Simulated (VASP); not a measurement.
# LuBi (P1) in VASP: a series of runs

LuBi is run at these levels: r2SCAN; tasks: single point.

Program: VASP 6.6.1. These are calculated values, not measurements. Logs are shortened: lines on timing, memory, paths and dates and some standing lists are left out, and cuts for length are marked.

## 1. The cell of the first run

The typed cell holds 2 atoms: a = 4.430 Å, b = 4.242 Å, c = 4.288 Å, α = 62.10°, β = 61.58°, γ = 63.29°.

## 2. Single point, r2SCAN

The input, POSCAR:

```
LuBi
1.0
   -0.1719125203      3.1769873023      3.0821558836
    3.0032777870     -0.0837199997      2.9939633630
    2.9887321109      3.0742590889     -0.0691743237
Lu Bi
1 1
Direct
    0.4858700000      0.5010600000      0.5125500000
    0.9655700000      0.9856500000      0.0032700000
```

The input, INCAR.step1:

```
PREC = Accurate
ENCUT = 520
ISMEAR = 0
SIGMA = 0.1
LREAL = F
LASPH = T
NELM = 60
NBANDS = 27
GGA = PE
ALGO = Normal
EDIFF = 1E-4
LWAVE = T
LCHARG = F
```

The input, INCAR.step2:

```
PREC = Accurate
ENCUT = 520
EDIFF = 1E-6
ISMEAR = 0
SIGMA = 0.1
LREAL = F
LASPH = T
NELM = 60
ALGO = Normal
ISIF = 2
LWAVE = F
LCHARG = F
METAGGA = R2SCAN
LMIXTAU = T
NBANDS = 27
ISTART = 1
```

The input, KPOINTS:

```
Automatic mesh
0
Gamma
  5 6 6
```

Potentials or basis: VASP PAW PBE potentials, release 64 (Lu, Bi_d).

The run is started by

```
$ cat potpaw_PBE.64/Lu/POTCAR potpaw_PBE.64/Bi_d/POTCAR > POTCAR
$ cp INCAR.step1 INCAR
$ mpirun -np 1 vasp_std > vasp.out
$ cp INCAR.step2 INCAR
$ mpirun -np 1 vasp_std > vasp.out
```

OUTCAR:

```text
PREC = Accurate
   ENCUT = 520
   EDIFF = 1E-6
   ISMEAR = 0
   LREAL = F
   LASPH = T
   NELM = 60
   ISIF = 2
   METAGGA = R2SCAN
   ISTART = 1

 ion  position               nearest neighbor table
   1  0.486  0.501  0.513-   2 2.97   2 3.02   2 3.08   2 3.15   2 3.18   2 3.26
   2  0.966  0.986  0.003-   1 2.97   1 3.02   1 3.08   1 3.15   1 3.18   1 3.26

  LATTYP: Found a triclinic cell.
 ALAT       =     7.6027735832
 B/A-ratio  =     0.5578913110
 C/A-ratio  =     0.5872103235
 COS(alpha) =     0.0034815781
 COS(beta)  =     0.3156695706
 COS(gamma) =     0.8538823548

  Lattice vectors:

 A1 = (  -6.1784680943,   3.3444273017,  -2.9057708424)
 A2 = (  -3.0032777870,   0.0837199997,  -2.9939633630)
 A3 = (  -3.1606446312,   0.1027282134,   3.1513302073)

Analysis of symmetry for initial positions (statically):
=====================================================================
 Subroutine PRICEL returns:
 Original cell was already a primitive cell.

 Routine SETGRP: Setting up the symmetry group for a
 triclinic supercell.

 Subroutine GETGRP returns: Found  1 space group operations
 (whereof  1 operations were pure point group operations)
 out of a pool of  2 trial point group operations.

The static configuration has the point symmetry C_1 .

Analysis of symmetry for dynamics (positions and initial velocities):
=====================================================================
 Subroutine PRICEL returns:
 Original cell was already a primitive cell.

 Routine SETGRP: Setting up the symmetry group for a
 triclinic supercell.

 Subroutine GETGRP returns: Found  1 space group operations
 (whereof  1 operations were pure point group operations)
 out of a pool of  2 trial point group operations.

The dynamic configuration has the point symmetry C_1 .

 Subroutine INISYM returns: Found  1 space group operations
 (whereof  1 operations are pure point group operations),
 and found     1 'primitive' translations

----------------------------------------------------------------------------------------

                                     Primitive cell

  volume of cell :      59.8978

  direct lattice vectors                    reciprocal lattice vectors
    -0.171912520  3.176987302  3.082155884    -0.153568662  0.152858725  0.158320803
     3.003277787 -0.083720000  2.993963363     0.161860849 -0.153592344  0.167346122
     2.988732111  3.074259089 -0.069174324     0.163108139  0.163132321 -0.159053921

  length of vectors
     4.429727658  4.241521322  4.288166702     0.268355362  0.278916237  0.280204513

  position of ions in fractional coordinates (direct lattice)
     0.485870000  0.501060000  0.512550000
     0.965570000  0.985650000  0.003270000

  ion indices of the primitive-cell ions
   primitive index   ion index
                 1           1
                 2           2

----------------------------------------------------------------------------------------

 KPOINTS: Automatic mesh

Automatic generation of k-mesh.
 Grid dimensions read from file:
 generate k-points for:    5    6    6

 Generating k-lattice:

  Cartesian coordinates                     Fractional coordinates (reciprocal lattice)
    -0.030713732  0.030571745  0.031664161     0.200000000 -0.000000000  0.000000000
     0.026976808 -0.025598724  0.027891020     0.000000000  0.166666667 -0.000000000
     0.027184690  0.027188720 -0.026508987     0.000000000  0.000000000  0.166666667

  Length of vectors
     0.053671072  0.046486039  0.046700752

  Shift w.r.t. Gamma in fractional coordinates (k-lattice)
     0.000000000  0.000000000  0.000000000

 Subroutine IBZKPT returns following result:
 ===========================================

 Found     92 irreducible k-points:

 Following reciprocal coordinates:
            Coordinates               Weight
  0.000000  0.000000  0.000000      1.000000
  0.200000 -0.000000  0.000000      2.000000
  0.400000 -0.000000  0.000000      2.000000
  0.000000  0.166667  0.000000      2.000000
  0.200000  0.166667  0.000000      2.000000
  0.400000  0.166667  0.000000      2.000000
[... 16 lines left out ...]
  0.200000  0.166667  0.166667      2.000000
  0.400000  0.166667  0.166667      2.000000
 [... further k-points ...]
   k-points           NKPTS =     92   k-points in BZ     NKDIM =     92   number of bands    NBANDS=     27
   number of dos      NEDOS =    301   number of ions     NIONS =      2
   total plane-waves  NPLWV =  36864
   dimension x,y,z NGX =    36 NGY =   32 NGZ =   32
   dimension x,y,z NGXF=    72 NGYF=   64 NGZF=   64
   ions per type =               1   1
   NGX,Y,Z   is equivalent  to a cutoff of  13.51, 12.54, 12.41 a.u.
   NGXF,Y,Z  is equivalent  to a cutoff of  27.02, 25.08, 24.81 a.u.
 SYSTEM =  unknown system
   PREC   = accura    normal or accurate (medium, high low for compatibility)
   ISTART =      1    job   : 0-new  1-cont  2-samecut
   ICHARG =      0    charge: 1-file 2-atom 10-const
   ISPIN  =      1    spin polarized calculation?
   LNONCOLLINEAR =      F non collinear calculations
   LSORBIT =      F    spin-orbit coupling
   LASPH  =      T    aspherical Exc in radial PAW
   ENCUT  =  520.0 eV  38.22 Ry    6.18 a.u.   8.24  7.89  7.97*2*pi/ulx,y,z
   NELM   =     60;   NELMIN=  2; NELMDL=  0     # of ELM steps
   EDIFF  = 0.1E-05   stopping-criterion for ELM
   LREAL  =      F    real-space projection
   EDIFFG = 0.1E-04   stopping-criterion for IOM
   NSW    =      0    number of steps for IOM
   IBRION =     -1    ionic relax: 0-MD 1-quasi-New 2-CG
   NFREE  =      0    steps in history (QN), initial steepest desc. (CG)
   ISIF   =      2    stress and relaxation
   ISYM   =      2    0-nonsym 1-usesym 2-fastsym
   POTIM  = 0.5000    time-step for ionic-motion
   TEBEG  =    0.0;   TEEND  =   0.0 temperature during run
   PSTRESS=    0.0 pullay stress
   NELECT =      40.0000    total number of electrons
   NUPDOWN=      -1.0000    fix difference up-down
   EMIN   =  10.00;   EMAX   =-10.00  energy-range for DOS
   EFERMI =   0.00;   METHOD = LEGACY
   ISMEAR =     0;   SIGMA  =   0.10  broadening in eV -4-tet -1-fermi 0-gaus
   EFERMI_NEDOS =   21; number of points for ismear=-14 and -15
   IALGO  =     38    algorithm
   IMIX   =      4    mixing-type and parameters
     AMIX     =   0.40;   BMIX     =  1.00
     AMIX_MAG =   1.60;   BMIX_MAG =  1.00
  volume/ion in A,a.u.               =      29.95       202.11
  Fermi-wavevector in a.u.,A,eV,Ry     =   1.430950  2.704104 27.859537  2.047618
  Thomas-Fermi vector in A             =   2.550740
   LORBIT       =      0    0 simple, 1 ext, 2 COOP (PROOUT), +10 PAW based schemes
   METAGGA = R2SCAN    functional components
   LHFCALC =     F    Hartree Fock is set to
   AEXX    =    0.0000 exact exchange contribution
   IVDW    =     0    specifies the selected vdW correction
   LEPSILON=     F    determine dielectric tensor
   LRPA    =     F    only Hartree local field effects (RPA)
 non-spin polarized calculation
 Gauss-broadening in eV      SIGMA  =   0.10
  energy-cutoff  :      520.00
  volume of cell :       59.90
 maximum number of plane-waves:      1627
 NGX is ok and might be reduce to    36
   NGX = 17   NGY = 15   NGZ = 15

 number of electron      39.9999999 magnetization

 Free energy of the ion-electron system (eV)
  ---------------------------------------------------
  ext. energy  EPLUGINS =         0.00000000
  ---------------------------------------------------
  free energy    TOTEN  =       -98.32166494 eV

  energy without entropy =      -98.31993324  energy(sigma->0) =      -98.32079909

 E-fermi :   5.3261     XC(G=0): -11.1224

 val. band max:        5.2969685646   @ k =   0.0000   0.0000   0.0000
 cond. band min:       5.3578376235   @ k =   0.0000   0.3333   0.3333
 fundamental gap:      0.0608690590
 Fermi energy:         5.3260974376

 k-point     1 :       0.0000    0.0000    0.0000
  band No.  band energies     occupation
      1     -53.6503      2.00000
      2     -23.6556      2.00000
      3     -23.6346      2.00000
      4     -23.6294      2.00000
      5     -17.6041      2.00000
      6     -17.5950      2.00000
[... 19 lines left out ...]
     26       7.9925      0.00000
     27      12.0180      0.00000

 k-point     2 :       0.2000   -0.0000    0.0000
  band No.  band energies     occupation
      1     -53.6501      2.00000
      2     -23.6626      2.00000
      3     -23.6426      2.00000
      4     -23.6397      2.00000
      5     -17.5918      2.00000
      6     -17.5848      2.00000
[... 19 lines left out ...]
     26      10.2780      0.00000
     27      12.5668      0.00000

 k-point     3 :       0.4000   -0.0000    0.0000
  band No.  band energies     occupation
      1     -53.6497      2.00000
      2     -23.6787      2.00000
      3     -23.6585      2.00000
      4     -23.6485      2.00000
      5     -17.5714      2.00000
      6     -17.5682      2.00000
[... 19 lines left out ...]
     26      11.5919      0.00000
     27      12.6491      0.00000

 k-point     4 :       0.0000    0.1667    0.0000
  band No.  band energies     occupation
      1     -53.6501      2.00000
      2     -23.6602      2.00000
      3     -23.6476      2.00000
      4     -23.6336      2.00000
      5     -17.5944      2.00000
      6     -17.5877      2.00000
[... 19 lines left out ...]
     26      10.2415      0.00000
     27      12.7093      0.00000
[... 516 lines left out ...]
      4     -23.6355      2.00000
      5     -17.5980      2.00000
      6     -17.5821      2.00000
[... 19 lines left out ...]
     26      11.9338      0.00000
     27      13.1323      0.00000

 k-point    23 :       0.2000    0.1667    0.1667
  band No.  band energies     occupation
      1     -53.6500      2.00000
      2     -23.6668      2.00000
      3     -23.6449      2.00000
      4     -23.6351      2.00000
      5     -17.5935      2.00000
      6     -17.5858      2.00000
[... 19 lines left out ...]
     26      10.5206      0.00000
     27      12.9182      0.00000

 k-point    24 :       0.4000    0.1667    0.1667
  band No.  band energies     occupation
      1     -53.6497      2.00000
      2     -23.6785      2.00000
      3     -23.6529      2.00000
      4     -23.6450      2.00000
      5     -17.5893      2.00000
      6     -17.5696      2.00000
[... 19 lines left out ...]
     26      11.7908      0.00000
     27      13.0024      0.00000

 [... further k-points ...]

------------------------ aborting loop because EDIFF is reached ----------------------------------------

  FORCE on cell =-STRESS in cart. coord.  units (eV):
  Direction    XX          YY          ZZ          XY          YZ          ZX
  --------------------------------------------------------------------------------------
  -------------------------------------------------------------------------------------
  Total        0.3560544     -0.6698289      0.7900330      0.6033290     -0.1585964      0.4992388
  in kB        9.5239248    -17.9169240     21.1322057     16.1381507     -4.2422171     13.3538936
  external PRESSURE =       4.2464021 kB  Pullay stress =       0.0000000 kB

 VOLUME and BASIS-vectors are now :
 -----------------------------------------------------------------------------
  energy-cutoff  :      520.00
  volume of cell :       59.90
      direct lattice vectors                 reciprocal lattice vectors
    -0.171912520  3.176987302  3.082155884    -0.153568662  0.152858725  0.158320803
     3.003277787 -0.083720000  2.993963363     0.161860849 -0.153592344  0.167346122
     2.988732111  3.074259089 -0.069174324     0.163108139  0.163132321 -0.159053921

 POSITION                                       TOTAL-FORCE (eV/Angst)
 -----------------------------------------------------------------------------------
      2.95317      3.07737      2.96223        -0.283045     -0.278393     -0.554934
      2.80396      2.99514      5.92681         0.283045      0.278393      0.554934
 -----------------------------------------------------------------------------------
    total drift:                                0.004415      0.007055     -0.016705

  FREE ENERGIE OF THE ION-ELECTRON SYSTEM (eV)
  ---------------------------------------------------
  free  energy   TOTEN  =       -98.3216649383 eV

  energy  without entropy=      -98.3199332410  energy(sigma->0) =      -98.32079909
```

Run time: 3.3 min. Hardware: 1 thread of Intel Xeon 6975P-C (Granite Rapids), shared host; peak memory 0.3 GiB.

What came out:

- Free energy: -98.3217 eV
- Pressure: 0.4 GPa
- Largest force: 0.682 eV/Å
- Band gap on the k mesh: zero (bands 20 and 21 overlap by 0.78 eV)

Forces in eV/Å, atoms in the order of the input:
```
Lu  -0.283 -0.278 -0.555
Bi   0.283  0.278  0.555
```

Caveat: the PAW data sets were made with another functional, which shifts forces and pressure a little; spin-orbit coupling is left out, which moves the levels of the heavy elements.

## 3. Single point, r2SCAN

This run uses another cell than the first one, of 30.10 Å³/atom.

The input, POSCAR:

```
LuBi
1.0
   -0.1722000000      3.1823000000      3.0873100000
    3.0083000000     -0.0838600000      2.9989700000
    2.9937300000      3.0794000000     -0.0692900000
Lu Bi
1 1
Direct
    0.4858700000      0.5010600000      0.5125500000
    0.9655700000      0.9856500000      0.0032700000
```

The input, INCAR.step1:

```
PREC     = Accurate       # precision mode
ENCUT    = 520            # plane-wave cutoff, eV
ISMEAR   = 0              # smearing method
SIGMA    = 0.1            # smearing width, eV
LREAL    = False          # projectors in reciprocal space
LASPH    = True           # aspherical terms in the spheres
NELM     = 80             # most SCF steps
NBANDS   = 27             # bands
GGA      = PE             # functional
ALGO     = Normal         # electronic algorithm
EDIFF    = 1E-4           # SCF threshold, eV
LWAVE    = True           # write WAVECAR
LCHARG   = False          # write CHGCAR
```

The input, INCAR.step2:

```
PREC     = Accurate       # precision mode
ENCUT    = 520            # plane-wave cutoff, eV
EDIFF    = 1E-7           # SCF threshold, eV
ISMEAR   = 0              # smearing method
SIGMA    = 0.1            # smearing width, eV
LREAL    = False          # projectors in reciprocal space
LASPH    = True           # aspherical terms in the spheres
NELM     = 80             # most SCF steps
ALGO     = Normal         # electronic algorithm
ISIF     = 2              # what is computed and relaxed
LWAVE    = False          # write WAVECAR
LCHARG   = True           # write CHGCAR
METAGGA  = R2SCAN         # meta-GGA
LMIXTAU  = True         
LELF     = True           # ELF
LVHAR    = True         
NBANDS   = 27             # bands
ISTART   = 1
```

KPOINTS is that of step 2.

Potentials or basis: VASP PAW PBE potentials, release 64 (Lu, Bi_d).

The run is started by

```
$ cat potpaw_PBE.64/Lu/POTCAR potpaw_PBE.64/Bi_d/POTCAR > POTCAR
$ cp INCAR.step1 INCAR
$ mpirun -np 1 vasp_std > vasp.out
$ cp INCAR.step2 INCAR
$ mpirun -np 1 vasp_std > vasp.out
```

Wall time 3.4 min (1 thread of Intel Xeon 6975P-C (Granite Rapids), shared host); peak memory 0.31 GiB.

Results (log left out):

* Free energy: -98.3224 eV
* Pressure: 0.1 GPa
* Largest force: 0.670 eV/Å
* Band gap on the k mesh: zero (bands 20 and 21 overlap by 0.77 eV)

Forces on the atoms (eV/Å):
```
Lu  -0.279 -0.272 -0.545
Bi   0.279  0.272  0.545
```

Stress tensor (GPa, compression positive):
```
 0.63  1.61  1.33
 1.61 -2.04 -0.41
 1.33 -0.41  1.78
```

Levels at points of the mesh, in eV from the Fermi level:
```tsv
k point	band 18	band 19	band 20	band 21	band 22	band 23
(0.00, 0.00, 0.00)	-0.04	0.37	0.53	1.02	1.14	1.70
(0.00, 0.50, 0.00)	-5.24	-2.35	-1.90	2.40	2.86	3.05
(0.00, 0.00, 0.50)	-5.22	-2.41	-1.90	2.48	2.86	2.94
(0.00, 0.50, 0.50)	-3.77	-1.54	-1.38	-0.24	1.50	2.68
```

Caveat: the PAW data sets were made with another functional, which shifts forces and pressure a little; spin-orbit coupling is left out, which moves the levels of the heavy elements.

[end of part 1 of 2]

The gap in the log of VASP goes by the Fermi energy; the results here count the filled bands.